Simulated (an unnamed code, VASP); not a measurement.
# Cross-check of Al2O3 between VASP and the unnamed code

Aim: how closely do two programs agree when they are given the same cell, functional and k mesh?

Program: the unnamed code. Level of theory: plane waves, with VASP 6.6.1 beside it; single point at HSE06 and single point at PBE-EpsX. Results are calculated unless marked as measured.

## Step 1: The starting structure

The structure is hexagonal, space group P-6m2 (No. 187). Conventional cell: a = 2.884 Å, b = 2.884 Å, c = 9.337 Å, α = 90.00°, β = 90.00°, γ = 120.00°. Nearest to Al lie 6 O at 1.79 to 2.16 Å. Nearest to O lie 3 Al at 1.79 Å. Nearest to O lie 6 Al at 2.16 Å. Farther neighbours and most contacts between anions are not listed.

As a file:

```xyz
5
Lattice="2.8843 0.0000 0.0000 -1.4422 2.4979 0.0000 0.0000 0.0000 9.3368" Properties=species:S:1:pos:R:3 pbc="T T T"
Al    0.0000    0.0000    7.9618
Al    0.0000    0.0000    1.3750
O     0.0000    1.6653    7.3123
O     1.4422    0.8326    0.0000
O     0.0000    1.6653    2.0245
```

## Step 2: VASP: single point, HSE06

A single point gives forces, pressure and levels at one fixed geometry, so differences don't come from the geometry; what else differs is listed under the comparison.

Lines of VASP's logs that name or quote its potential files are left out.

The input, INCAR:

```
SYSTEM = Al2O3
PREC = Accurate
ENCUT = 420
EDIFF = 1E-08
NELM = 100
ISMEAR = 0
SIGMA = 0.01
LREAL = .FALSE.
ALGO = Normal
LHFCALC = .TRUE.
AEXX = 0.25
GGA = PE
HFSCREEN = 0.2
LASPH = .TRUE.
NBANDS = 18
PRECFOCK = Fast
LORBIT = 11
LWAVE = .TRUE.
LCHARG = .FALSE.
KPAR = 4
```

The input, POSCAR:

```
Al2O3
1.0
    2.8843249483      0.0000000000      0.0000000000
   -1.4421624742      2.4978986780      0.0000000000
    0.0000000000      0.0000000000      9.3367544600
Al O
2 3
Direct
    0.0000000000      0.0000000000      0.8527330855
    0.0000000000      0.0000000000      0.1472669145
    0.3333333333      0.6666666667      0.7831730848
    0.6666666667      0.3333333333      0.0000000000
    0.3333333333      0.6666666667      0.2168269152
```

The input, KPOINTS:

```
Automatic mesh
0
Gamma
6 6 2
0 0 0
```

PAW data sets: Al and O (PBE family, release 64).

On the command line:

```sh
> mpirun -np 4 vasp_std
```

Numbers of over 12 decimals in the logs are rounded to 6 here.

The program printed:

```text
[banner, memory and clock lines left out]
running    4 mpi-ranks, on    1 nodes
 distrk:  each k-point on    1 cores,    4 groups
 distr:  one band on    1 cores,    1 groups

 POSCAR found type information on POSCAR AlO
 POSCAR found :  2 types and       5 ions
 LDA part: xc-table for (Slater+PW92), standard interpolation
 found WAVECAR, reading the header
 POSCAR, INCAR and KPOINTS ok, starting setup
 FFT: planning ... GRIDC
 FFT: planning ... GRID_SOFT
 FFT: planning ... GRID
 reading WAVECAR
 the WAVECAR file was read successfully
 initial charge from wavefunction
 entering main loop
       N       E                     dE             d eps       ncg     rms          rms(c)
DAV:   1    -0.441067038178E+02   -0.44107E+02   -0.20584E+00   650   0.113E+01    0.102E+01
DAV:   2    -0.440981778713E+02    0.85259E-02   -0.11509E-01   600   0.276E+00    0.802E+00
DAV:   3    -0.440902391543E+02    0.79387E-02   -0.34528E-02   672   0.129E+00    0.553E+00
DAV:   4    -0.440900245338E+02    0.21462E-03   -0.19988E-03   634   0.303E-01    0.341E+00
DAV:   5    -0.440894351020E+02    0.58943E-03   -0.33023E-04   626   0.167E-01    0.203E+00
DAV:   6    -0.440892708577E+02    0.16424E-03   -0.14043E-04   626   0.108E-01    0.118E+00
DAV:   7    -0.440892134616E+02    0.57396E-04   -0.15988E-05   654   0.384E-02    0.685E-01
DAV:   8    -0.440891913979E+02    0.22064E-04   -0.75037E-06   646   0.211E-02    0.395E-01
DAV:   9    -0.440891833335E+02    0.80644E-05   -0.28100E-06   654   0.131E-02    0.227E-01
DAV:  10    -0.440891800054E+02    0.33280E-05   -0.10762E-06   632   0.893E-03    0.130E-01
DAV:  11    -0.440891784225E+02    0.15830E-05   -0.56126E-07   656   0.651E-03    0.744E-02
DAV:  12    -0.440891776297E+02    0.79282E-06   -0.29156E-07   624   0.449E-03    0.422E-02
DAV:  13    -0.440891771595E+02    0.47020E-06   -0.15682E-07   640   0.313E-03    0.238E-02
DAV:  14    -0.440891768625E+02    0.29696E-06   -0.89750E-08   616   0.231E-03    0.134E-02
DAV:  15    -0.440891766792E+02    0.18330E-06   -0.53245E-08   632   0.176E-03    0.754E-03
DAV:  16    -0.440891765602E+02    0.11897E-06   -0.32228E-08   560   0.137E-03    0.431E-03
DAV:  17    -0.440891764811E+02    0.79150E-07   -0.20632E-08   528   0.109E-03    0.244E-03
DAV:  18    -0.440891764287E+02    0.52410E-07   -0.12912E-08   488   0.860E-04    0.137E-03
DAV:  19    -0.440891763936E+02    0.35052E-07   -0.79729E-09   512   0.671E-04    0.762E-04
DAV:  20    -0.440891763698E+02    0.23781E-07   -0.49236E-09   480   0.525E-04    0.434E-04
DAV:  21    -0.440891763538E+02    0.16045E-07   -0.31217E-09   508   0.418E-04    0.262E-04
DAV:  22    -0.440891763429E+02    0.10943E-07   -0.19717E-09   476   0.332E-04    0.176E-04
DAV:  23    -0.440891763354E+02    0.74665E-08   -0.12520E-09   482   0.265E-04
   1 F= -.44089176E+02 E0= -.44089176E+02  d E =-.449662E-20
 writing wavefunctions
```

OUTCAR, selected parts (step 2):

```text
ion  position               nearest neighbor table
   1  0.000  0.000  0.853-   3 1.79   3 1.79   3 1.79   4 2.16   4 2.16   4 2.16   2 2.75
   2  0.000  0.000  0.147-   5 1.79   5 1.79   5 1.79   4 2.16   4 2.16   4 2.16   1 2.75
   3  0.333  0.667  0.783-   1 1.79   1 1.79   1 1.79
   4  0.667  0.333  0.000-   1 2.16   2 2.16   1 2.16   2 2.16   1 2.16   2 2.16
   5  0.333  0.667  0.217-   2 1.79   2 1.79   2 1.79

  LATTYP: Found a hexagonal cell.
 ALAT       =     2.8843249483
 C/A-ratio  =     3.2370674689

 Subroutine GETGRP returns: Found 12 space group operations
 (whereof 12 operations were pure point group operations)

The static configuration has the point symmetry D_3h.

 Found     14 irreducible k-points:

   k-points           NKPTS =     14   k-points in BZ     NKDIM =     72   number of bands    NBANDS=     18

   dimension x,y,z NGX =    20 NGY =   20 NGZ =   64
   dimension x,y,z NGXF=    40 NGYF=   40 NGZF=  128

   ENCUT  =  420.0 eV  30.87 Ry    5.56 a.u.   4.82  4.82 15.60*2*pi/ulx,y,z

   NELECT =      24.0000    total number of electrons

 k-points in reciprocal lattice and weights: Automatic mesh
   0.00000000  0.00000000  0.00000000       0.014
   0.16666667  0.00000000  0.00000000       0.083
   0.33333333 -0.00000000  0.00000000       0.083
   0.50000000  0.00000000  0.00000000       0.042
   0.16666667  0.16666667  0.00000000       0.083
   0.33333333  0.16666667  0.00000000       0.167
   0.33333333  0.33333333  0.00000000       0.028
   0.00000000  0.00000000  0.50000000       0.014
   0.16666667  0.00000000  0.50000000       0.083
[...]
0.33333333  0.16666667  0.50000000       0.167
   0.33333333  0.33333333  0.50000000       0.028

  exchange ACFDT corr.  =         0.00000000  see jH, gK, PRB 81, 115126

 average (electrostatic) potential at core
       1 -73.0177       2 -73.0177       3 -65.8860       4 -66.6431       5 -65.8860

 E-fermi :  -0.2872

 k-point     1 :       0.0000    0.0000    0.0000
  band No.  band energies     occupation
    ...
      8      -1.7897      2.00000
      9      -1.7897      2.00000
     10      -0.9562      2.00000
     11      -0.9562      2.00000
     12      -0.5951      2.00000
     13       6.2227      0.00000
     14       8.6299      0.00000
     15       9.3876      0.00000
     16      10.4550      0.00000
     17      14.4230      0.00000
    ...

 k-point     2 :       0.1667    0.0000    0.0000
  band No.  band energies     occupation
    ...
      8      -2.4001      2.00000
      9      -1.9982      2.00000
     10      -1.4534      2.00000
     11      -1.0478      2.00000
     12      -0.3498      2.00000
     13       7.6175      0.00000
     14       9.2538      0.00000
     15      10.2396      0.00000
     16      11.4366      0.00000
     17      14.3484      0.00000
    ...

 k-point     3 :       0.3333   -0.0000    0.0000
  band No.  band energies     occupation
    ...
      8      -2.9658      2.00000
      9      -2.3838      2.00000
     10      -1.2938      2.00000
     11      -1.2236      2.00000
     12      -0.7058      2.00000
     13       9.2073      0.00000
     14      10.4495      0.00000
     15      10.9484      0.00000
     16      11.9246      0.00000
     17      13.3227      0.00000
    ...

  energy-cutoff  :      420.00
  volume of cell :       67.27
      direct lattice vectors                 reciprocal lattice vectors
     2.884324948  0.000000000  0.000000000     0.346701574  0.200168247  0.000000000
    -1.442162474  2.497898678  0.000000000     0.000000000  0.400336494  0.000000000
     0.000000000  0.000000000  9.336754460     0.000000000  0.000000000  0.107103598

 POSITION                                       TOTAL-FORCE (eV/Angst)
 -----------------------------------------------------------------------------------
      0.00000      0.00000      7.96176        -0.000000      0.000000     -0.126325
      0.00000      0.00000      1.37500        -0.000000      0.000000      0.126325
     -0.00000      1.66527      7.31229         0.000000     -0.000000     -0.063735
      1.44216      0.83263      0.00000         0.000000     -0.000000      0.000000
     -0.00000      1.66527      2.02446         0.000000     -0.000000      0.063735
 -----------------------------------------------------------------------------------
    total drift:                                0.000001     -0.000002     -0.000001

  FREE ENERGIE OF THE ION-ELECTRON SYSTEM (eV)
  ---------------------------------------------------
  free  energy   TOTEN  =       -44.0891763354 eV

  energy  without entropy=      -44.0891763354  energy(sigma->0) =      -44.08917634

 total charge
# of ion       s       p       d       tot
------------------------------------------
    1        0.367   0.415   0.000   0.782
    2        0.367   0.415   0.000   0.782
    3        1.575   3.682   0.000   5.257
    4        1.574   3.548   0.000   5.122
    5        1.575   3.682   0.000   5.257
--------------------------------------------------
tot          5.458  11.742   0.000  17.200

[... 3 further parts left out ...]
```

The gap is read on the k-mesh alone, so it is an upper bound where the band edges lie off the mesh. The PAW data sets were made with PBE, which is usual practice but a small mismatch for other functionals.

[end of part 1 of 2]

[Lines on the potential files, build, host, timing and source positions are cut from VASP's logs without a mark.]

[Logs are printed without paths, hosts, clocks, repeated set-up lines and the standing remarks that a program may print on its own settings, such as how far it seeks lower states.]

[Hosts, paths, dates, database ids (printed as entryN), source tags and the programs' standing remarks are cut or masked in the printed files.]
